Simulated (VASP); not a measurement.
# Rb (Fm-3m) in VASP: a series of runs

The runs below take Rb through single point, relaxation of cell and atoms, with PBEsol.

All numbers are computed with VASP 6.6.1; they aren't measurements. Logs are shortened: lines on timing, memory, paths and dates and some standing lists are left out, and cuts for length are marked.

## (1) The cell of the first run

The structure is cubic, space group Fm-3m (No. 225). Conventional cell: a = 7.031 Å, b = 7.031 Å, c = 7.031 Å, α = 90.00°, β = 90.00°, γ = 90.00°.

## (2) Single point, PBEsol

INCAR reads:

```
SYSTEM = Rb
PREC     = Accurate       ! precision mode
ENCUT    = 520            ! plane-wave cutoff, eV
EDIFF    = 1E-6           ! SCF threshold, eV
ISMEAR   = 0              ! smearing method
SIGMA    = 0.1            ! smearing width, eV
LREAL    = .FALSE.        ! projectors in reciprocal space
LASPH    = .TRUE.         ! aspherical terms in the spheres
NELM     = 60             ! most SCF steps
ALGO     = Normal         ! electronic algorithm
ISIF     = 2              ! what is computed and relaxed
LWAVE    = .FALSE.        ! write WAVECAR
LCHARG   = .FALSE.        ! write CHGCAR
GGA      = PS             ! functional
NBANDS   = 10             ! bands
```

KPOINTS reads:

```
Automatic mesh
0
G
  10 10 10
  0 0 0
```

POSCAR reads:

```
Rb
1.0
    0.0000000000      3.5155635235      3.5155635235
    3.5155635235      0.0000000000      3.5155635235
    3.5155635235      3.5155635235      0.0000000000
Rb
1
Direct
    0.0000000000      0.0000000000      0.0000000000
```

Potentials or basis: VASP PAW PBE potentials, release 64 (Rb_sv).

Command:

```bash
cat potpaw_PBE.64/Rb_sv/POTCAR > POTCAR
mpirun -np 1 vasp_std > vasp.out
```

OUTCAR:

```text
SYSTEM = Rb
   PREC = Accurate
   ENCUT = 520
   EDIFF = 1E-6
   ISMEAR = 0
   LREAL = .FALSE.
   LASPH = .TRUE.
   NELM = 60
   ISIF = 2
   GGA = PS

 ion  position               nearest neighbor table
   1  0.000  0.000  0.000-

  LATTYP: Found a face centered cubic cell.
 ALAT       =     7.0311270470

  Lattice vectors:

 A1 = (   0.0000000000,   3.5155635235,   3.5155635235)
 A2 = (   3.5155635235,   0.0000000000,   3.5155635235)
 A3 = (   3.5155635235,   3.5155635235,   0.0000000000)

Analysis of symmetry for initial positions (statically):
=====================================================================
 Subroutine PRICEL returns:
 Original cell was already a primitive cell.

 Routine SETGRP: Setting up the symmetry group for a
 face centered cubic supercell.

 Subroutine GETGRP returns: Found 48 space group operations
 (whereof 48 operations were pure point group operations)
 out of a pool of 48 trial point group operations.

The static configuration has the point symmetry O_h .

Analysis of symmetry for dynamics (positions and initial velocities):
=====================================================================
 Subroutine PRICEL returns:
 Original cell was already a primitive cell.

 Routine SETGRP: Setting up the symmetry group for a
 face centered cubic supercell.

 Subroutine GETGRP returns: Found 48 space group operations
 (whereof 48 operations were pure point group operations)
 out of a pool of 48 trial point group operations.

The dynamic configuration has the point symmetry O_h .

 Subroutine INISYM returns: Found 48 space group operations
 (whereof 48 operations are pure point group operations),
 and found     1 'primitive' translations

----------------------------------------------------------------------------------------

                                     Primitive cell

  volume of cell :      86.8990

  direct lattice vectors                    reciprocal lattice vectors
     0.000000000  3.515563524  3.515563524    -0.142224709  0.142224709  0.142224709
     3.515563524  0.000000000  3.515563524     0.142224709 -0.142224709  0.142224709
     3.515563524  3.515563524  0.000000000     0.142224709  0.142224709 -0.142224709

  length of vectors
     4.971757614  4.971757614  4.971757614     0.246340423  0.246340423  0.246340423

  position of ions in fractional coordinates (direct lattice)
     0.000000000  0.000000000  0.000000000

  ion indices of the primitive-cell ions
   primitive index   ion index
                 1           1

----------------------------------------------------------------------------------------

 KPOINTS: Automatic mesh

Automatic generation of k-mesh.
 Grid dimensions read from file:
 generate k-points for:   10   10   10

 Generating k-lattice:

  Cartesian coordinates                     Fractional coordinates (reciprocal lattice)
    -0.014222471  0.014222471  0.014222471     0.100000000  0.000000000  0.000000000
     0.014222471 -0.014222471  0.014222471     0.000000000  0.100000000  0.000000000
     0.014222471  0.014222471 -0.014222471     0.000000000  0.000000000  0.100000000

  Length of vectors
     0.024634042  0.024634042  0.024634042

  Shift w.r.t. Gamma in fractional coordinates (k-lattice)
     0.000000000  0.000000000  0.000000000

 Subroutine IBZKPT returns following result:
 ===========================================

 Found     47 irreducible k-points:

 Following reciprocal coordinates:
            Coordinates               Weight
  0.000000  0.000000  0.000000      1.000000
  0.100000  0.000000  0.000000      8.000000
  0.200000  0.000000  0.000000      8.000000
  0.300000  0.000000  0.000000      8.000000
  0.400000  0.000000  0.000000      8.000000
  0.500000  0.000000  0.000000      4.000000
[... 16 lines left out ...]
  0.300000  0.300000  0.000000      6.000000
  0.400000  0.300000  0.000000     24.000000
 [... further k-points ...]
   k-points           NKPTS =     47   k-points in BZ     NKDIM =     47   number of bands    NBANDS=     10
   number of dos      NEDOS =    301   number of ions     NIONS =      1
   total plane-waves  NPLWV =  64000
   dimension x,y,z NGX =    40 NGY =   40 NGZ =   40
   dimension x,y,z NGXF=    80 NGYF=   80 NGZF=   80
   ions per type =               1
   NGX,Y,Z   is equivalent  to a cutoff of  13.38, 13.38, 13.38 a.u.
   NGXF,Y,Z  is equivalent  to a cutoff of  26.75, 26.75, 26.75 a.u.
 SYSTEM =  Rb
   PREC   = accura    normal or accurate (medium, high low for compatibility)
   ISTART =      0    job   : 0-new  1-cont  2-samecut
   ICHARG =      2    charge: 1-file 2-atom 10-const
   ISPIN  =      1    spin polarized calculation?
   LNONCOLLINEAR =      F non collinear calculations
   LSORBIT =      F    spin-orbit coupling
   LASPH  =      T    aspherical Exc in radial PAW
   ENCUT  =  520.0 eV  38.22 Ry    6.18 a.u.   9.24  9.24  9.24*2*pi/ulx,y,z
   NELM   =     60;   NELMIN=  2; NELMDL= -5     # of ELM steps
   EDIFF  = 0.1E-05   stopping-criterion for ELM
   LREAL  =      F    real-space projection
   EDIFFG = 0.1E-04   stopping-criterion for IOM
   NSW    =      0    number of steps for IOM
   IBRION =     -1    ionic relax: 0-MD 1-quasi-New 2-CG
   NFREE  =      0    steps in history (QN), initial steepest desc. (CG)
   ISIF   =      2    stress and relaxation
   ISYM   =      2    0-nonsym 1-usesym 2-fastsym
   POTIM  = 0.5000    time-step for ionic-motion
   TEBEG  =    0.0;   TEEND  =   0.0 temperature during run
   PSTRESS=    0.0 pullay stress
   NELECT =       9.0000    total number of electrons
   NUPDOWN=      -1.0000    fix difference up-down
   EMIN   =  10.00;   EMAX   =-10.00  energy-range for DOS
   EFERMI =   0.00;   METHOD = LEGACY
   ISMEAR =     0;   SIGMA  =   0.10  broadening in eV -4-tet -1-fermi 0-gaus
   EFERMI_NEDOS =   21; number of points for ismear=-14 and -15
   IALGO  =     38    algorithm
   IMIX   =      4    mixing-type and parameters
     AMIX     =   0.40;   BMIX     =  1.00
     AMIX_MAG =   1.60;   BMIX_MAG =  1.00
  volume/ion in A,a.u.               =      86.90       586.42
  Fermi-wavevector in a.u.,A,eV,Ry     =   0.768807  1.452835  8.041919  0.591064
  Thomas-Fermi vector in A             =   1.869660
   LORBIT       =      0    0 simple, 1 ext, 2 COOP (PROOUT), +10 PAW based schemes
   GGA     = PS    functional components
   LHFCALC =     F    Hartree Fock is set to
   AEXX    =    0.0000 exact exchange contribution
   IVDW    =     0    specifies the selected vdW correction
   LEPSILON=     F    determine dielectric tensor
   LRPA    =     F    only Hartree local field effects (RPA)
 non-spin polarized calculation
 Gauss-broadening in eV      SIGMA  =   0.10
  energy-cutoff  :      520.00
  volume of cell :       86.90
 maximum number of plane-waves:      2362
 NGX is ok and might be reduce to    40
   NGX = 19   NGY = 19   NGZ = 19

 number of electron       9.0000000 magnetization

 Free energy of the ion-electron system (eV)
  ---------------------------------------------------
  ext. energy  EPLUGINS =         0.00000000
  ---------------------------------------------------
  free energy    TOTEN  =        -1.02726644 eV

  energy without entropy =       -1.02223596  energy(sigma->0) =       -1.02475120

 E-fermi :   0.0165     XC(G=0):  -5.6365

 val. band max:        0.0121205404   @ k =   0.5000   0.3000   0.1000
 cond. band min:       0.1078176676   @ k =   0.4000   0.4000   0.0000
 fundamental gap:      0.0956971272
 Fermi energy:         0.0165331288

 k-point     1 :       0.0000    0.0000    0.0000
  band No.  band energies     occupation
      1     -28.7785      2.00000
      2     -12.8218      2.00000
      3     -12.8218      2.00000
      4     -12.8218      2.00000
      5      -1.9900      2.00000
      6       3.6847      0.00000
      7       3.6847      0.00000
      8       3.6847      0.00000
      9       5.0741      0.00000
     10       5.0741      0.00000

 k-point     2 :       0.1000    0.0000    0.0000
  band No.  band energies     occupation
      1     -28.7780      2.00000
      2     -12.8327      2.00000
      3     -12.8232      2.00000
      4     -12.8232      2.00000
      5      -1.8735      2.00000
      6       3.3708      0.00000
      7       3.7346      0.00000
      8       3.7346      0.00000
      9       4.9406      0.00000
     10       4.9406      0.00000

 k-point     3 :       0.2000    0.0000    0.0000
  band No.  band energies     occupation
      1     -28.7768      2.00000
      2     -12.8611      2.00000
      3     -12.8271      2.00000
      4     -12.8271      2.00000
      5      -1.5353      2.00000
      6       2.7299      0.00000
      7       3.7884      0.00000
      8       3.7884      0.00000
      9       4.8209      0.00000
     10       4.8209      0.00000

 k-point     4 :       0.3000    0.0000    0.0000
  band No.  band energies     occupation
      1     -28.7754      2.00000
      2     -12.8957      2.00000
      3     -12.8318      2.00000
      4     -12.8318      2.00000
      5      -1.0089      2.00000
      6       2.0132      0.00000
      7       3.6802      0.00000
      8       3.6802      0.00000
      9       5.0810      0.00000
     10       5.0810      0.00000
[... 222 lines left out ...]
 k-point    22 :      -0.2000    0.2000    0.0000
  band No.  band energies     occupation
      1     -28.7748      2.00000
      2     -12.8903      2.00000
      3     -12.8528      2.00000
      4     -12.8313      2.00000
      5      -0.8298      2.00000
      6       2.2235      0.00000
      7       2.8104      0.00000
      8       4.0098      0.00000
      9       4.4160      0.00000
     10       5.6636      0.00000

 k-point    23 :       0.3000    0.3000    0.0000
  band No.  band energies     occupation
      1     -28.7743      2.00000
      2     -12.8923      2.00000
      3     -12.8484      2.00000
      4     -12.8484      2.00000
      5      -0.7013      2.00000
      6       2.2751      0.00000
      7       2.7307      0.00000
      8       4.1125      0.00000
      9       4.1125      0.00000
     10       5.6602      0.00000

 k-point    24 :       0.4000    0.3000    0.0000
  band No.  band energies     occupation
      1     -28.7734      2.00000
      2     -12.9071      2.00000
      3     -12.8565      2.00000
      4     -12.8530      2.00000
      5      -0.2361      1.99965
      6       2.0188      0.00000
      7       2.3340      0.00000
      8       4.1831      0.00000
      9       4.2786      0.00000
     10       5.9211      0.00000

 [... further k-points ...]
[... 5 lines left out ...]
  --------------------------------------------------------------------------------------
  -------------------------------------------------------------------------------------
  Total       -0.0023558     -0.0023558     -0.0023558      0.0000000      0.0000000      0.0000000
  in kB       -0.0434336     -0.0434336     -0.0434336      0.0000000      0.0000000      0.0000000
  external PRESSURE =      -0.0434336 kB  Pullay stress =       0.0000000 kB

 VOLUME and BASIS-vectors are now :
 -----------------------------------------------------------------------------
  energy-cutoff  :      520.00
  volume of cell :       86.90
      direct lattice vectors                 reciprocal lattice vectors
     0.000000000  3.515563524  3.515563524    -0.142224709  0.142224709  0.142224709
     3.515563524  0.000000000  3.515563524     0.142224709 -0.142224709  0.142224709
     3.515563524  3.515563524  0.000000000     0.142224709  0.142224709 -0.142224709

 POSITION                                       TOTAL-FORCE (eV/Angst)
 -----------------------------------------------------------------------------------
      0.00000      0.00000      0.00000        -0.000000     -0.000000     -0.000000
 -----------------------------------------------------------------------------------
    total drift:                               -0.000000     -0.000000     -0.000000

  FREE ENERGIE OF THE ION-ELECTRON SYSTEM (eV)
  ---------------------------------------------------
  free  energy   TOTEN  =        -1.0272664408 eV

  energy  without entropy=       -1.0222359579  energy(sigma->0) =       -1.02475120
```

Wall time 23 s (1 thread of Intel Xeon Platinum 8488C (Sapphire Rapids), shared host); peak memory 0.24 GiB.

What came out:

- Free energy: -1.0273 eV
- Pressure: 0.0 GPa

Levels at points of the mesh, in eV from the Fermi level:
```csv
k point,band 1,band 2,band 3,band 4,band 5,band 6,band 7,band 8,band 9,band 10
"(0.00, 0.00, 0.00)",-28.80,-12.84,-12.84,-12.84,-2.01,3.67,3.67,3.67,5.06,5.06
"(0.50, 0.00, 0.00)",-28.79,-12.95,-12.85,-12.85,0.15,0.72,3.45,3.45,5.79,5.86
"(0.50, 0.50, 0.00)",-28.79,-12.94,-12.88,-12.88,0.64,1.49,1.84,4.66,4.66,5.16
```

Caveat: the PAW data sets were made with another functional, which shifts forces and pressure a little.

[end of part 1 of 2]
